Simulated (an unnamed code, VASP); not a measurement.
# Cross-check of Mg27HO27 between VASP and the unnamed code

Wanted: the spread between two codes on one cell, functional and k mesh. The structure shown is the end of the VASP relaxation below.

Main program and level: unnamed code; plane waves, with VASP 6.6.1 beside it; single point at PBEsol.

### 1. The starting structure

The cell holds 55 atoms: 27 Mg, 27 O and 1 H. Its edges and angles: a = 8.933 Å, b = 8.933 Å, c = 8.933 Å, α = 60.0°, β = 60.0°, γ = 60.0°. It derives from MgO. Nearest the centre at fractional (0.083, 0.083, 0.083): H55 at 0.81 Å, O30 at 1.78 Å, O34 at 1.78 Å, O46 at 1.78 Å, O28 at 1.81 Å, Mg1 at 1.82 Å, Mg2 at 1.98 Å, Mg4 at 1.99 Å. The cell carries charge +1.

### 2. VASP: relaxation, PBEsol

This run makes the geometry at which the two programs are then compared.

Lines of VASP's logs that name or quote its potential files are left out.

INCAR reads:

```
SYSTEM = Mg27HO27
PREC = Normal
ENCUT = 400
EDIFF = 1E-05
NELM = 120
ISMEAR = 0
SIGMA = 0.05
LREAL = Auto
ALGO = Fast
GGA = PS
NELECT = 216
LORBIT = 11
LWAVE = True
LCHARG = .TRUE.
KPAR = 4
NCORE = 2
IBRION = 2
NSW = 50
ISIF = 2
EDIFFG = -0.03
POTIM = 0.25
MAXMIX = 40
ISYM = 0
```

POSCAR reads:

```
Mg27HO27
1.0
    0.0000000000      6.3167141583      6.3167141583
    6.3167141583      0.0000000000      6.3167141583
    6.3167141583      6.3167141583      0.0000000000
Mg O H
27 27 1
Direct
    0.0002904994      0.0002261832      0.0002776761
    0.9861560098      0.9864911959      0.3540492877
    0.9996665478      0.9992669509      0.6678007261
    0.9847770218      0.3556194206      0.9854678873
    0.9930461466      0.3376027085      0.3371737834
    0.9993782155      0.3325586698      0.6648436612
    0.9998402046      0.6683837333      0.9985838818
    0.9992614083      0.6649816060      0.3326058904
    0.9997872211      0.6660727960      0.6653592082
    0.3557591713      0.9846555845      0.9856411390
    0.3375366220      0.9931282098      0.3372301826
    0.3328763856      0.9989677818      0.6649852634
    0.3374996294      0.3373806567      0.9927749510
    0.3328470618      0.3328073391      0.3325843853
    0.3331422571      0.3328135060      0.6660614332
    0.3330316427      0.6649285703      0.9985314216
    0.3330224213      0.6655803707      0.3328905552
    0.3332813266      0.6660013688      0.6652793468
    0.6684718121      0.9997729599      0.9984017018
    0.6648548071      0.9993057334      0.3323479045
    0.6663441393      0.9995691886      0.6651820754
    0.6649707977      0.3331653577      0.9981073707
    0.6653675448      0.3332347272      0.3326414374
    0.6662872597      0.3329682612      0.6652132760
    0.6662174847      0.6662360748      0.9984523162
    0.6663488826      0.6664540776      0.3314487341
    0.6656434463      0.6654878371      0.6641756251
    0.1661243358      0.1663040781      0.1668129171
    0.1660912427      0.1657840426      0.4972853800
    0.1663439786      0.1666956856      0.8400324609
    0.1660330389      0.4975769538      0.1655865845
    0.1655346834      0.4993792903      0.4993974418
    0.1650392739      0.4997535426      0.8333481837
    0.1672149042      0.8392829752      0.1659010886
    0.1653104683      0.8334544747      0.4991432159
    0.1667868719      0.8335510256      0.8331287187
    0.4976754984      0.1662369684      0.1652499375
    0.4994996414      0.1652803201      0.4993078157
    0.4998665514      0.1648265879      0.8332583236
    0.4997478385      0.4996454425      0.1646585071
    0.4994810650      0.4992708285      0.4987838893
    0.4994595605      0.4994043175      0.8311646027
    0.4999710660      0.8334039378      0.1646703488
    0.4996610955      0.8321701531      0.4985848461
    0.5029163594      0.8296754269      0.8288128250
    0.8394089940      0.1668883234      0.1662819086
    0.8333204825      0.1655395945      0.4991997740
    0.8337668356      0.1666080967      0.8330746842
    0.8333744230      0.5000257777      0.1644682751
    0.8324185887      0.4995204530      0.4985575598
    0.8296696280      0.5026370322      0.8289676275
    0.8334415876      0.8334572744      0.1661148071
    0.8302213280      0.8300710897      0.5013331622
    0.8329600473      0.8327209920      0.8318829249
    0.1224131546      0.1220133559      0.1183323379
```

KPOINTS reads:

```
Automatic mesh
0
Gamma
2 2 2
0 0 0
```

Potentials, in the order of the species: Mg, O and H (PBE family, release 64).

Run with:

```bash
$ mpirun -np 8 vasp_std
```

Numbers of over 12 decimals in the logs are rounded to 6 here.

Output:

```text
[banner, memory and clock lines left out]
running    8 mpi-ranks, on    1 nodes
[...]
|                                                                             |
|               ----> ADVICE to this user running VASP <----                  |
|                                                                             |
|     You enforced a specific xc type in the INCAR file but a different       |
|     [... a line on the potential file left out ...]
|     I HOPE YOU KNOW WHAT YOU ARE DOING!                                     |
|                                                                             |

 LDA part: xc-table for (Slater+PW92), standard interpolation
 POSCAR, INCAR and KPOINTS ok, starting setup
[...]
entering main loop
       N       E                     dE             d eps       ncg     rms          rms(c)
DAV:   1     0.105719866526E+04    0.10572E+04   -0.93240E+04  2240   0.118E+03
DAV:   2    -0.297550849932E+03   -0.13547E+04   -0.13268E+04  2648   0.283E+02
[...]
RMM:   8    -0.345282352544E+03    0.36505E+00   -0.12733E+00  2176   0.404E+00    0.833E-01
RMM:   9    -0.345283871667E+03   -0.15191E-02   -0.18041E-01  2176   0.954E-01    0.501E-01
[...]
RMM:  13    -0.345288353762E+03   -0.64524E-04   -0.66669E-04  1982   0.509E-02    0.222E-02
RMM:  14    -0.345288347479E+03    0.62833E-05   -0.15142E-04  2066   0.259E-02    0.377E-03
RMM:  15    -0.345288351060E+03   -0.35811E-05   -0.26302E-05  1510   0.976E-03
   1 F= -.34528835E+03 E0= -.34528835E+03  d E =-.345288E+03
[... from here on, the cycles between the ionic steps are left out ...]
   2 F= -.34528904E+03 E0= -.34528904E+03  d E =-.691552E-03
   3 F= -.34528908E+03 E0= -.34528908E+03  d E =-.726210E-03
   4 F= -.34528961E+03 E0= -.34528961E+03  d E =-.529194E-03
   5 F= -.34528987E+03 E0= -.34528987E+03  d E =-.794557E-03
   6 F= -.34529015E+03 E0= -.34529015E+03  d E =-.280937E-03
   7 F= -.34529046E+03 E0= -.34529046E+03  d E =-.588581E-03
   8 F= -.34529064E+03 E0= -.34529064E+03  d E =-.175185E-03
 trial-energy change:   -0.000175  1 .order   -0.000168   -0.000195   -0.000141
 step:   4.6913(harm=  4.6913)  dis= 0.00174  next Energy=  -345.290814 (dE=-0.354E-03)
 reached required accuracy - stopping structural energy minimisation
 writing wavefunctions
```

From OUTCAR (step 2):

```text
  Total      -21.0576574    -21.0717104    -21.2154592     -1.8682224     -1.7463445     -1.7528812
  in kB      -66.9294056    -66.9740716    -67.4309610     -5.9379356     -5.5505605     -5.5713364
  external PRESSURE =     -67.1114794 kB  Pullay stress =       0.0000000 kB

 POSITION                                       TOTAL-FORCE (eV/Angst)
 -----------------------------------------------------------------------------------
      6.31838      6.31909      0.00597         0.003839     -0.000055     -0.007231
      8.46567      8.46678     12.45934         0.010697      0.001336     -0.006670
     10.53240     10.53266     12.62723        -0.003401     -0.003712      0.000661
      8.46915     12.44941      8.47143         0.011332     -0.002653     -0.001776
      4.26265      8.40239      8.40615        -0.001426     -0.006730     -0.003898
      6.30152     10.50872      8.41567        -0.000473     -0.000618     -0.000654
     10.53259     12.62328     10.53608         0.000494      0.004750     -0.003213
      6.30077      8.41229     10.51411         0.000213     -0.001419     -0.006763
      8.41171     10.51648     10.52241        -0.001882      0.003572     -0.001169
     12.44824      8.46925      8.47170         0.000442      0.013700     -0.001357
      8.40150      4.26297      8.40631        -0.001643     -0.000586     -0.003506
     10.50786      6.30187      8.41567         0.000991     -0.000507      0.000420
      8.40231      8.40282      4.26555        -0.000862     -0.000908     -0.003850
      4.20039      4.20089      4.20319        -0.001181     -0.001995      0.006451
[...]
-----------------------------------------------------------------------------------
    total drift:                                0.025495      0.027360      0.019161

  FREE ENERGIE OF THE ION-ELECTRON SYSTEM (eV)
  ---------------------------------------------------
  free  energy   TOTEN  =      -345.2906355922 eV

  energy  without entropy=     -345.2906355922  energy(sigma->0) =     -345.29063559

 reached required accuracy - stopping structural energy minimisation

[... 1 further part left out ...]
```

The cell is charged against a uniform background. The gap is read on the k-mesh alone, so it is an upper bound where the band edges lie off the mesh. The PAW data sets were made with PBE, which is usual practice but a small mismatch for other functionals.

(Part 1 of 2 ends here.)

[Lines on the potential files, build, host, timing and source positions are cut from VASP's logs without a mark.]

[Logs are printed without paths, hosts, clocks, repeated set-up lines and the standing remarks that a program may print on its own settings, such as how far it seeks lower states.]

[Hosts, paths, dates, database ids (printed as entryN), source tags and the programs' standing remarks are cut or masked in the printed files.]
